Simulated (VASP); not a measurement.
# Ta2O5 (Pmmm) in VASP: further runs, part 2 of 2

VASP 6.6.1. Earlier steps stand in the parts before.

## (4) Single point, r2SCAN (strain +0.025 along x and y, -0.025 along z)

Contents of POSCAR:

```
Ta2O5
1.0
    3.7572941939      0.0000000000      0.0000000000
    0.0000000000      3.9537803451      0.0000000000
    0.0000000000      0.0000000000      6.2947830374
Ta O
2 5
Direct
    0.5000000000      0.0000000000      0.5000000000
    0.0000000000      0.0000000000      0.0000000000
    0.5000000000      0.5000000000      0.5000000000
    0.0000000000      0.0000000000      0.6796671575
    0.0000000000      0.5000000000      0.0000000000
    0.5000000000      0.0000000000      0.0000000000
    0.0000000000      0.0000000000      0.3203328425
```

Contents of INCAR.step1:

```
SYSTEM = Ta2O5
PREC = Accurate ; ENCUT = 520
ISMEAR = 0 ; SIGMA = 0.05
LREAL = .False. ; LASPH = .True.
NELM = 80 ; NBANDS = 35
GGA = PE ; ALGO = Normal
EDIFF = 1E-4 ; LWAVE = .True.
LCHARG = .False.
```

Contents of INCAR.step2:

```
SYSTEM = Ta2O5
PREC = Accurate ; ENCUT = 520
EDIFF = 1E-6 ; ISMEAR = 0
SIGMA = 0.05 ; LREAL = .False.
LASPH = .True. ; NELM = 80
ALGO = Normal ; ISIF = 2
LWAVE = .False. ; LCHARG = .False.
METAGGA = R2SCAN ; LMIXTAU = .True.
NBANDS = 35 ; ISTART = 1
```

Contents of KPOINTS:

```
Automatic mesh
0
Gamma
  8 8 4
  0 0 0
```

Potentials or basis: VASP PAW PBE potentials, release 64 (Ta_pv, O).

Command:

```bash
> cat potpaw_PBE.64/Ta_pv/POTCAR potpaw_PBE.64/O/POTCAR > POTCAR
> cp INCAR.step1 INCAR
> mpirun -np 1 vasp_std > vasp.out
> cp INCAR.step2 INCAR
> mpirun -np 1 vasp_std > vasp.out
```

OUTCAR:

```text
SYSTEM = Ta2O5
   PREC = Accurate
   ENCUT = 520
   EDIFF = 1E-6
   ISMEAR = 0
   LREAL = .False.
   LASPH = .True.
   NELM = 80
   ISIF = 2
   METAGGA = R2SCAN
   ISTART = 1

 ion  position               nearest neighbor table
   1  0.500  0.000  0.500-   3 1.98   3 1.98   7 2.19   4 2.19   4 2.19   7 2.19
   2  0.000  0.000  0.000-   6 1.88   6 1.88   5 1.98   5 1.98   4 2.02   7 2.02
   3  0.500  0.500  0.500-   1 1.98   1 1.98
   4  0.000  0.000  0.680-   2 2.02   1 2.19   1 2.19
   5  0.000  0.500  0.000-   2 1.98   2 1.98
   6  0.500  0.000  0.000-   2 1.88   2 1.88
   7  0.000  0.000  0.320-   2 2.02   1 2.19   1 2.19

  LATTYP: Found a simple orthorhombic cell.
 ALAT       =     3.7572941939
 B/A-ratio  =     1.0522945878
 C/A-ratio  =     1.6753500558

  Lattice vectors:

 A1 = (   3.7572941939,   0.0000000000,   0.0000000000)
 A2 = (   0.0000000000,   3.9537803451,   0.0000000000)
 A3 = (   0.0000000000,   0.0000000000,   6.2947830374)

Analysis of symmetry for initial positions (statically):
=====================================================================
 Subroutine PRICEL returns:
 Original cell was already a primitive cell.

 Routine SETGRP: Setting up the symmetry group for a
 simple orthorhombic supercell.

 Subroutine GETGRP returns: Found  8 space group operations
 (whereof  8 operations were pure point group operations)
 out of a pool of  8 trial point group operations.

The static configuration has the point symmetry D_2h.

Analysis of symmetry for dynamics (positions and initial velocities):
=====================================================================
 Subroutine PRICEL returns:
 Original cell was already a primitive cell.

 Routine SETGRP: Setting up the symmetry group for a
 simple orthorhombic supercell.

 Subroutine GETGRP returns: Found  8 space group operations
 (whereof  8 operations were pure point group operations)
 out of a pool of  8 trial point group operations.

The dynamic configuration has the point symmetry D_2h.

 Subroutine INISYM returns: Found  8 space group operations
 (whereof  8 operations are pure point group operations),
 and found     1 'primitive' translations

----------------------------------------------------------------------------------------

                                     Primitive cell

  volume of cell :      93.5122

  direct lattice vectors                    reciprocal lattice vectors
     3.757294194  0.000000000  0.000000000     0.266148975  0.000000000  0.000000000
     0.000000000  3.953780345  0.000000000     0.000000000  0.252922498  0.000000000
     0.000000000  0.000000000  6.294783037     0.000000000  0.000000000  0.158861710

  length of vectors
     3.757294194  3.953780345  6.294783037     0.266148975  0.252922498  0.158861710

  position of ions in fractional coordinates (direct lattice)
     0.500000000  0.000000000  0.500000000
     0.000000000  0.000000000  0.000000000
     0.500000000  0.500000000  0.500000000
     0.000000000  0.000000000  0.679667157
     0.000000000  0.500000000  0.000000000
     0.500000000  0.000000000  0.000000000
     0.000000000  0.000000000  0.320332843

  ion indices of the primitive-cell ions
[... 29 lines left out ...]

 Subroutine IBZKPT returns following result:
 ===========================================

 Found     75 irreducible k-points:

 Following reciprocal coordinates:
            Coordinates               Weight
  0.000000  0.000000  0.000000      1.000000
  0.125000  0.000000  0.000000      2.000000
  0.250000  0.000000  0.000000      2.000000
  0.375000  0.000000  0.000000      2.000000
  0.500000  0.000000  0.000000      1.000000
  0.000000  0.125000  0.000000      2.000000
[... 16 lines left out ...]
  0.250000  0.500000  0.000000      2.000000
  0.375000  0.500000  0.000000      2.000000
 [... further k-points ...]
   k-points           NKPTS =     75   k-points in BZ     NKDIM =     75   number of bands    NBANDS=     35
   number of dos      NEDOS =    301   number of ions     NIONS =      7
   total plane-waves  NPLWV =  40320
   dimension x,y,z NGX =    28 NGY =   30 NGZ =   48
   dimension x,y,z NGXF=    56 NGYF=   60 NGZF=   96
   ions per type =               2   5
   NGX,Y,Z   is equivalent  to a cutoff of  12.39, 12.61, 12.68 a.u.
   NGXF,Y,Z  is equivalent  to a cutoff of  24.78, 25.23, 25.35 a.u.
 SYSTEM =  Ta2O5
   PREC   = accura    normal or accurate (medium, high low for compatibility)
   ISTART =      1    job   : 0-new  1-cont  2-samecut
   ICHARG =      0    charge: 1-file 2-atom 10-const
   ISPIN  =      1    spin polarized calculation?
   LNONCOLLINEAR =      F non collinear calculations
   LSORBIT =      F    spin-orbit coupling
   LASPH  =      T    aspherical Exc in radial PAW
   ENCUT  =  520.0 eV  38.22 Ry    6.18 a.u.   6.99  7.35 11.70*2*pi/ulx,y,z
   NELM   =     80;   NELMIN=  2; NELMDL=  0     # of ELM steps
   EDIFF  = 0.1E-05   stopping-criterion for ELM
   LREAL  =      F    real-space projection
   EDIFFG = 0.1E-04   stopping-criterion for IOM
   NSW    =      0    number of steps for IOM
   IBRION =     -1    ionic relax: 0-MD 1-quasi-New 2-CG
   NFREE  =      0    steps in history (QN), initial steepest desc. (CG)
   ISIF   =      2    stress and relaxation
   ISYM   =      2    0-nonsym 1-usesym 2-fastsym
   POTIM  = 0.5000    time-step for ionic-motion
   TEBEG  =    0.0;   TEEND  =   0.0 temperature during run
   PSTRESS=    0.0 pullay stress
   NELECT =      52.0000    total number of electrons
   NUPDOWN=      -1.0000    fix difference up-down
   EMIN   =  10.00;   EMAX   =-10.00  energy-range for DOS
   EFERMI =   0.00;   METHOD = LEGACY
   ISMEAR =     0;   SIGMA  =   0.05  broadening in eV -4-tet -1-fermi 0-gaus
   EFERMI_NEDOS =   21; number of points for ismear=-14 and -15
   IALGO  =     38    algorithm
   IMIX   =      4    mixing-type and parameters
     AMIX     =   0.40;   BMIX     =  1.00
     AMIX_MAG =   1.60;   BMIX_MAG =  1.00
  volume/ion in A,a.u.               =      13.36        90.15
  Fermi-wavevector in a.u.,A,eV,Ry     =   1.346232  2.544009 24.658376  1.812339
  Thomas-Fermi vector in A             =   2.474080
   LORBIT       =      0    0 simple, 1 ext, 2 COOP (PROOUT), +10 PAW based schemes
   METAGGA = R2SCAN    functional components
   LHFCALC =     F    Hartree Fock is set to
   AEXX    =    0.0000 exact exchange contribution
   IVDW    =     0    specifies the selected vdW correction
   LEPSILON=     F    determine dielectric tensor
   LRPA    =     F    only Hartree local field effects (RPA)
 non-spin polarized calculation
 Gauss-broadening in eV      SIGMA  =   0.05
  energy-cutoff  :      520.00
  volume of cell :       93.51
 maximum number of plane-waves:      2546
 NGX is ok and might be reduce to    28
   NGX = 13   NGY = 15   NGZ = 23

 number of electron      51.9999979 magnetization

 Free energy of the ion-electron system (eV)
  ---------------------------------------------------
  ext. energy  EPLUGINS =         0.00000000
  ---------------------------------------------------
  free energy    TOTEN  =      -146.03149045 eV

  energy without entropy =     -146.03149045  energy(sigma->0) =     -146.03149045

 E-fermi :   2.1048     XC(G=0): -11.0063

 val. band max:        1.9153414306   @ k =   0.5000   0.5000   0.5000
 cond. band min:       2.2855689705   @ k =   0.5000   0.0000   0.0000
 fundamental gap:      0.3702275398
 Fermi energy:         2.1048077242

 k-point     1 :       0.0000    0.0000    0.0000
  band No.  band energies     occupation
      1     -36.4153      2.00000
      2     -36.0360      2.00000
      3     -35.9545      2.00000
      4     -33.8553      2.00000
      5     -33.8333      2.00000
      6     -33.5036      2.00000
[... 901 lines left out ...]
     34       9.5241      0.00000
     35       9.9842      0.00000

 [... further k-points ...]
[... 5 lines left out ...]
  --------------------------------------------------------------------------------------
  -------------------------------------------------------------------------------------
  Total       -7.0524395    -10.1197972      2.8172165      0.0000000      0.0000000      0.0000000
  in kB     -120.8318555   -173.3859435     48.2683338      0.0000000      0.0000000      0.0000000
  external PRESSURE =     -81.9831551 kB  Pullay stress =       0.0000000 kB

 VOLUME and BASIS-vectors are now :
 -----------------------------------------------------------------------------
  energy-cutoff  :      520.00
  volume of cell :       93.51
      direct lattice vectors                 reciprocal lattice vectors
     3.757294194  0.000000000  0.000000000     0.266148975  0.000000000  0.000000000
     0.000000000  3.953780345  0.000000000     0.000000000  0.252922498  0.000000000
     0.000000000  0.000000000  6.294783037     0.000000000  0.000000000  0.158861710

 POSITION                                       TOTAL-FORCE (eV/Angst)
 -----------------------------------------------------------------------------------
      1.87865      0.00000      3.14739         0.000000      0.000000      0.000000
      0.00000      0.00000      0.00000         0.000000      0.000000      0.000000
      1.87865      1.97689      3.14739         0.000000      0.000000      0.000000
      0.00000      0.00000      4.27836         0.000000      0.000000     -0.296542
      0.00000      1.97689      0.00000         0.000000      0.000000      0.000000
      1.87865      0.00000      0.00000         0.000000      0.000000      0.000000
      0.00000      0.00000      2.01643         0.000000     -0.000000      0.296542
 -----------------------------------------------------------------------------------
    total drift:                                0.000000      0.000000      0.000000

  FREE ENERGIE OF THE ION-ELECTRON SYSTEM (eV)
  ---------------------------------------------------
  free  energy   TOTEN  =      -146.0314904479 eV

  energy  without entropy=     -146.0314904474  energy(sigma->0) =     -146.03149045
```

Wall time 14 min (1 thread of Intel Xeon 8259CL, shared host); peak memory 0.33 GiB.

What came out:

```yaml
Free_energy: -146.0315 eV
Pressure: -8.2 GPa
Largest_force: 0.297 eV/Å
Band_gap_on_the_k_mesh: 0.37 eV (least direct gap 0.54 eV)
```

Forces on the atoms (eV/Å):
```
Ta   0.000  0.000  0.000
Ta   0.000  0.000  0.000
O    0.000  0.000  0.000
O    0.000  0.000 -0.297
O    0.000  0.000  0.000
O    0.000  0.000  0.000
O    0.000  0.000  0.297
```

Caveat: the cell differs from its parent crystal (strain +0.025 along x and y, -0.025 along z); the stress differs along the axes, from -17 to 5 GPa; the PAW data sets were made with another functional, which shifts forces and pressure a little; spin-orbit coupling is left out, which moves the levels of the heavy elements. A k mesh can miss the band edges.

## (5) Overview

| cell | gap on the mesh (eV) | pressure (GPa) | largest force (eV/Å) |
| --- | --- | --- | --- |
| a = 3.574, b = 3.761, c = 6.295 Å, 7 atoms | 0.74 | 24.1 | 0.14 |
| a = 3.482, b = 3.664, c = 6.779 Å, 7 atoms | 1.22 | 31.5 | 0.43 |
| a = 3.757, b = 3.954, c = 6.295 Å, 7 atoms | 0.37 | -8.2 | 0.30 |

Alike in all rows: task single point; level r2SCAN; potentials or basis VASP PAW PBE potentials, release 64 (Ta_pv, O); no spin polarisation; k mesh 8 × 8 × 4; cutoff (eV) 520; smearing gaussian 0.05 eV.

Caveats: the PAW data sets were made with another functional, which shifts forces and pressure a little; spin-orbit coupling is left out, which moves the levels of the heavy elements; the stress differs along the axes, from 15 to 29 GPa (at least some runs); the stress differs along the axes, from -6 to 57 GPa (at least some runs); the stress differs along the axes, from -17 to 5 GPa (at least some runs).

Absolute energies hang on the potentials; compare differences alone.
